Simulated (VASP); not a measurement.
# What goes wrong when CrTe is relaxed with a bad input, part 2 of 2

Some relaxations of CrTe get a fault in the input on purpose. Which of them show, and how? The starting structure is a measured crystal structure from the Crystallography Open Database. The first relaxation on each setting starts from this cell expanded by 3 % in volume.

VASP 6.6.1.

Results so far: reference 20.83 Å³ an atom; the cell held fixed (ISIF = 2) 21.95 Å³ an atom.

**5. Relaxation with too few electronic steps**

Level of this step: PBEsol, spin-polarised from a ferromagnetic start; plane waves and PAW (Te, Cr_pv) (VASP).

A slip made on purpose: too few electronic steps. Against step 2 the input has NELM = 4 (also changed: NSW).

INCAR reads:

```
SYSTEM = CrTe
PREC = Accurate
ENCUT = 450
EDIFF = 1E-06
NELM = 4
ISMEAR = 1
SIGMA = 0.15
LREAL = .FALSE.
ALGO = Normal
GGA = PS
NBANDS = 26
ISPIN = 2
MAGMOM = 0 0 3 3
LMAXMIX = 4
LORBIT = 11
LWAVE = .FALSE.
LCHARG = .FALSE.
KPAR = 4
IBRION = 2
NSW = 30
ISIF = 3
EDIFFG = -0.004
```

POSCAR reads:

```
CrTe
1.0
    4.0204184052      0.0000000000      0.0000000000
   -2.0102092026      3.4817844727      0.0000000000
    0.0000000000      0.0000000000      6.2724990491
Te Cr
2 2
Direct
    0.6666666667      0.3333333333      0.7500000000
    0.3333333333      0.6666666667      0.2500000000
    0.0000000000      0.0000000000      0.5000000000
    0.0000000000      0.0000000000      0.0000000000
```

KPOINTS reads:

```
Automatic mesh
0
Gamma
10 10 6
0 0 0
```

The projector-augmented-wave data sets are Te and Cr_pv (PBE family, release 64).

Started as:

```console
> mpirun -np 4 vasp_std
```

Output:

```text
[... set-up lines as in an earlier step ...]
 entering main loop
       N       E                     dE             d eps       ncg     rms          rms(c)
[... 4 cycles as in an earlier step ...]
 -----------------------------------------------------------------------------
|                                                                             |
|           W    W    AA    RRRRR   N    N  II  N    N   GGGG   !!!           |
|           W    W   A  A   R    R  NN   N  II  NN   N  G    G  !!!           |
|           W    W  A    A  R    R  N N  N  II  N N  N  G       !!!           |
|           W WW W  AAAAAA  RRRRR   N  N N  II  N  N N  G  GGG   !            |
|           WW  WW  A    A  R   R   N   NN  II  N   NN  G    G                |
|           W    W  A    A  R    R  N    N  II  N    N   GGGG   !!!           |
|                                                                             |
|     The electronic self-consistency was not achieved in the given           |
|     number of steps (NELM). The forces and other quantities evaluated       |
[...]
|     EEEEEEE  R     R  R     R  OOOOOOO  R     R     ###     ###     ###     |
|                                                                             |
|     Orbital orthonormalization failed in the inversion of matrix            |
|     LAPACK: Routine ZPOTRF failed! kpoint: 1 spin: 1                        |
|                                                                             |
|     Possible solutions for this issue are:                                  |
|     - Please check whether the atoms are too close to each other.           |
|     - Decreasing POTIM might help during relaxations or MDs.                |
|     - Deleting CHGCAR or WAVECAR if incompatible with the structure.        |
|     - Try calculating without symmetrizing (ISYM = 0 or ISYM = -1).         |
|     - As last resort: using a different PAW for some of the atoms.          |
|                                                                             |
|       ---->  I REFUSE TO CONTINUE WITH THIS SICK JOB ... BYE!!! <----       |
|                                                                             |
 -----------------------------------------------------------------------------

Abort(1) on node <host> (rank 0 in comm 0): application called MPI_Abort(MPI_COMM_WORLD, 1) - process 0
```

It took 38 s on 4 MPI ranks of Intel Xeon 6975P-C (Granite Rapids), shared host.

VASP stopped with this message: “Orbital orthonormalization failed in the inversion of matrix LAPACK: Routine ZPOTRF failed! kpoint: 1 spin: 1”.

**6. Relaxation with too few ionic steps**

A slip made on purpose: too few ionic steps. Against step 2 the input has NSW = 2 (also changed: NELM).

Changes to INCAR since step 5:

```diff
@@ -4,3 +4,3 @@
 EDIFF = 1E-06
-NELM = 4
+NELM = 60
 ISMEAR = 1
@@ -19,3 +19,3 @@
 IBRION = 2
-NSW = 30
+NSW = 2
 ISIF = 3
```

POSCAR is that of step 5.

KPOINTS is that of step 5.

Started as:

```console
> mpirun -np 4 vasp_std
```

Output:

```text
[... set-up lines as in an earlier step ...]
 entering main loop
       N       E                     dE             d eps       ncg     rms          rms(c)
[... 15 cycles as in an earlier step ...]
   1 F= -.27267037E+02 E0= -.27266328E+02  d E =-.272670E+02  mag=     7.3553
[...]
N       E                     dE             d eps       ncg     rms          rms(c)
DAV:   1    -0.278558698727E+02   -0.58883E+00   -0.10029E+01  6200   0.312E+01    0.727E+00
DAV:   2    -0.274428043136E+02    0.41307E+00   -0.41345E+00  6448   0.197E+01    0.598E+00
DAV:   3    -0.273107125563E+02    0.13209E+00   -0.55757E-01  6410   0.762E+00    0.150E+00
DAV:   4    -0.272981552225E+02    0.12557E-01   -0.79663E-02  6362   0.113E+00    0.908E-01
[...]
DAV:   8    -0.272937595982E+02    0.77007E-04   -0.12379E-04  8026   0.749E-02    0.254E-02
DAV:   9    -0.272937589913E+02    0.60689E-06   -0.12344E-05  6980   0.267E-02    0.114E-02
DAV:  10    -0.272937586966E+02    0.29468E-06   -0.81022E-07  3898   0.546E-03
   2 F= -.27293759E+02 E0= -.27292707E+02  d E =-.267216E-01  mag=     7.0808
 trial-energy change:   -0.026722  1 .order   -0.026743   -0.038846   -0.014639
 step:   1.6047(harm=  1.6047)  dis= 0.00000  next Energy=   -27.298206 (dE=-0.312E-01)
```

It took 37 s on 4 MPI ranks; peak memory 1.2 GiB.

Parts of OUTCAR (step 6):

```text
  Total        0.1562574      0.1562574     -0.8201754      0.0000000      0.0000000     -0.0000000
  in kB        2.9434698      2.9434698    -15.4499001      0.0000000      0.0000000     -0.0000000
  external PRESSURE =      -3.1876535 kB  Pullay stress =       0.0000000 kB

 POSITION                                       TOTAL-FORCE (eV/Angst)
 -----------------------------------------------------------------------------------
      1.99861      1.15390      4.61006         0.000000     -0.000000      0.000000
     -0.00000      2.30779      1.53669         0.000000      0.000000      0.000000
      3.99722      0.00000      3.07338        -0.000000     -0.000000      0.000000
      3.99722      0.00000      0.00000        -0.000000     -0.000000      0.000000
 -----------------------------------------------------------------------------------
    total drift:                                0.000000     -0.000000      0.000000

  FREE ENERGIE OF THE ION-ELECTRON SYSTEM (eV)
  ---------------------------------------------------
  free  energy   TOTEN  =       -27.2937586966 eV

  energy  without entropy=      -27.2906024596  energy(sigma->0) =      -27.29270662

 magnetization (x)
# of ion       s       p       d       tot
------------------------------------------
    1        0.005  -0.128   0.024  -0.099
    2        0.005  -0.128   0.024  -0.099
    3        0.040   0.034   3.266   3.340
    4        0.040   0.034   3.266   3.340
--------------------------------------------------
tot          0.090  -0.188   6.579   6.481

[... 1 part as in an earlier step ...]

[... 2 further parts left out ...]
[key lines of the parts left out:]
E-fermi :   8.7050
```

The relaxation used up its 2 ionic steps (NSW) before forces and stress met EDIFFG.

**7. Relaxation with spin polarisation switched off**

A slip made on purpose: spin polarisation switched off. Against step 2 the input has no ISPIN and no MAGMOM (also changed: NBANDS and LMAXMIX). This run starts from the cell of an earlier relaxation, which isn't shown; the restart sets up the plane waves anew.

INCAR reads:

```
SYSTEM = CrTe
PREC = Accurate
ENCUT = 450
EDIFF = 1E-06
NELM = 100
ISMEAR = 1
SIGMA = 0.15
LREAL = .FALSE.
ALGO = Normal
GGA = PS
NBANDS = 24
LORBIT = 11
LWAVE = .FALSE.
LCHARG = .FALSE.
KPAR = 4
IBRION = 2
NSW = 50
ISIF = 3
EDIFFG = -0.004
```

POSCAR reads:

```
CrTe
1.0
    4.1528148524      0.0000000000      0.0000000000
   -2.0764074262      3.5964431593      0.0000000000
    0.0000000000      0.0000000000      4.7862541732
Te Cr
2 2
Direct
    0.6666666667      0.3333333333      0.7500000000
    0.3333333333      0.6666666667      0.2500000000
    0.0000000000      0.0000000000      0.5000000000
    0.0000000000      0.0000000000      0.0000000000
```

KPOINTS is that of step 6.

Started as:

```console
> mpirun -np 4 vasp_std
```

Output:

```text
[... set-up lines as in an earlier step ...]
 entering main loop
       N       E                     dE             d eps       ncg     rms          rms(c)
DAV:   1     0.313097276985E+03    0.31310E+03   -0.17503E+04  2960   0.135E+03
DAV:   2    -0.919744792367E+01   -0.32229E+03   -0.31408E+03  2736   0.394E+02
DAV:   3    -0.282926605323E+02   -0.19095E+02   -0.18629E+02  3624   0.968E+01
DAV:   4    -0.287296706617E+02   -0.43701E+00   -0.43624E+00  3008   0.139E+01
[...]
DAV:  12    -0.268573386088E+02   -0.14926E-05   -0.35114E-05  3552   0.385E-02    0.373E-02
DAV:  13    -0.268573373521E+02    0.12566E-05   -0.77795E-06  3080   0.153E-02    0.108E-02
DAV:  14    -0.268573373192E+02    0.32955E-07   -0.72918E-07  1480   0.655E-03
   1 F= -.26857337E+02 E0= -.26855458E+02  d E =-.268573E+02
[... from here on, the cycles between the ionic steps are left out ...]
   2 F= -.26857400E+02 E0= -.26855555E+02  d E =-.627403E-04
   3 F= -.26857400E+02 E0= -.26855556E+02  d E =-.627261E-04
   4 F= -.26857402E+02 E0= -.26855553E+02  d E =-.644260E-04
   5 F= -.26857386E+02 E0= -.26855523E+02  d E =-.486184E-04
   6 F= -.26857401E+02 E0= -.26855549E+02  d E =-.635273E-04
   7 F= -.26857401E+02 E0= -.26855551E+02  d E =-.640868E-04
   8 F= -.26857402E+02 E0= -.26855552E+02  d E =-.642694E-04
   9 F= -.26857422E+02 E0= -.26855573E+02  d E =-.205907E-04
 trial-energy change:   -0.000021  1 .order   -0.000023   -0.000035   -0.000011
 step:   1.3966(harm=  1.3966)  dis= 0.00000  next Energy=   -26.857427 (dE=-0.255E-04)
 reached required accuracy - stopping structural energy minimisation
```

The job ended after 35 s (4 MPI ranks; peak memory 0.94 GiB).

From OUTCAR (step 7):

```text
  Total        0.0115298      0.0115298     -0.0034027     -0.0000000     -0.0000000      0.0000000
  in kB        0.2585566      0.2585566     -0.0763054     -0.0000000     -0.0000000      0.0000000
  external PRESSURE =       0.1469360 kB  Pullay stress =       0.0000000 kB

 POSITION                                       TOTAL-FORCE (eV/Angst)
 -----------------------------------------------------------------------------------
      2.07732      1.19934      3.58462        -0.000000      0.000000     -0.000000
     -0.00000      2.39868      1.19487         0.000000     -0.000000      0.000000
     -0.00000     -0.00000      2.38975        -0.000000      0.000000      0.000000
      0.00000     -0.00000      4.77950        -0.000000     -0.000000      0.000000
 -----------------------------------------------------------------------------------
    total drift:                               -0.000000     -0.000000      0.000000

  FREE ENERGIE OF THE ION-ELECTRON SYSTEM (eV)
  ---------------------------------------------------
  free  energy   TOTEN  =       -26.8574221793 eV

  energy  without entropy=      -26.8518758760  energy(sigma->0) =      -26.85557341

[... 1 part as in an earlier step ...]

[... 3 further parts left out ...]
[key lines of the parts left out:]
E-fermi :  10.6143
```

With spin polarisation switched off the cell ends at 17.862 Å³ an atom, -14.25 % from the reference, with the moments of the reference lost, a by +3.0 % and c by -19.1 %.

**8. All runs side by side**

```csv
run,ended,volume (Å³/atom),change (%),pressure left (GPa),core minutes
reference,converged,20.83,-,-0.02,15.6
the cell held fixed (ISIF = 2),converged,21.951,5.38,-1.59,1.47
a cutoff far too low,stopped by VASP,-,-,-,0.453
too few electronic steps,stopped by VASP,-,-,-,2.53
too few ionic steps,not converged,-,-,-,2.47
spin polarisation switched off,converged,17.862,-14.25,0.01,9.4
```

Core minutes are wall time times ranks, summed over the relaxations behind a row (those for a bulk modulus apart), on shared hosts.

**9. Results**

```
volume of the reference                                      : 20.83 Å³/atom
volume against the reference, the cell held fixed (ISIF = 2) : +5.38 %
volume against the reference, spin polarisation switched off : -14.25 %
run with a cutoff far too low                                : stopped by VASP
run with too few electronic steps                            : stopped by VASP
run with too few ionic steps                                 : not converged
```

**Reading.** VASP stopped by itself in the runs with a cutoff far too low and too few electronic steps. The run with too few ionic steps didn't converge. Finished, but with signs in the output that stand out against the reference: the cell held fixed (ISIF = 2), with the volume kept at the input's, +5.4 % from the reference, a by -0.4 % and c by +6.1 % (signs: a stress of up to 3.0 GPa); spin polarisation switched off, with the volume changed by -14.3 %, with the moments of the reference lost, a by +3.0 % and c by -19.1 % (signs: no moments, where the reference has up to 3.20 μB and -15.7 GPa at the first ionic step (of the first relaxations, not shown; reference: -1.6 GPa)). The reference was restarted once and some of the runs with a slip weren't, so their cells may not have settled fully. Further runs on this material are not shown.

[Lines on the potential files, build, host, timing and source positions are cut from VASP's logs without a mark.]

[Logs are printed without paths, hosts, clocks, repeated set-up lines and the standing remarks that a program may print on its own settings, such as how far it seeks lower states.]

[Hosts, paths, dates, database ids (printed as entryN), source tags and the programs' standing remarks are cut or masked in the printed files.]
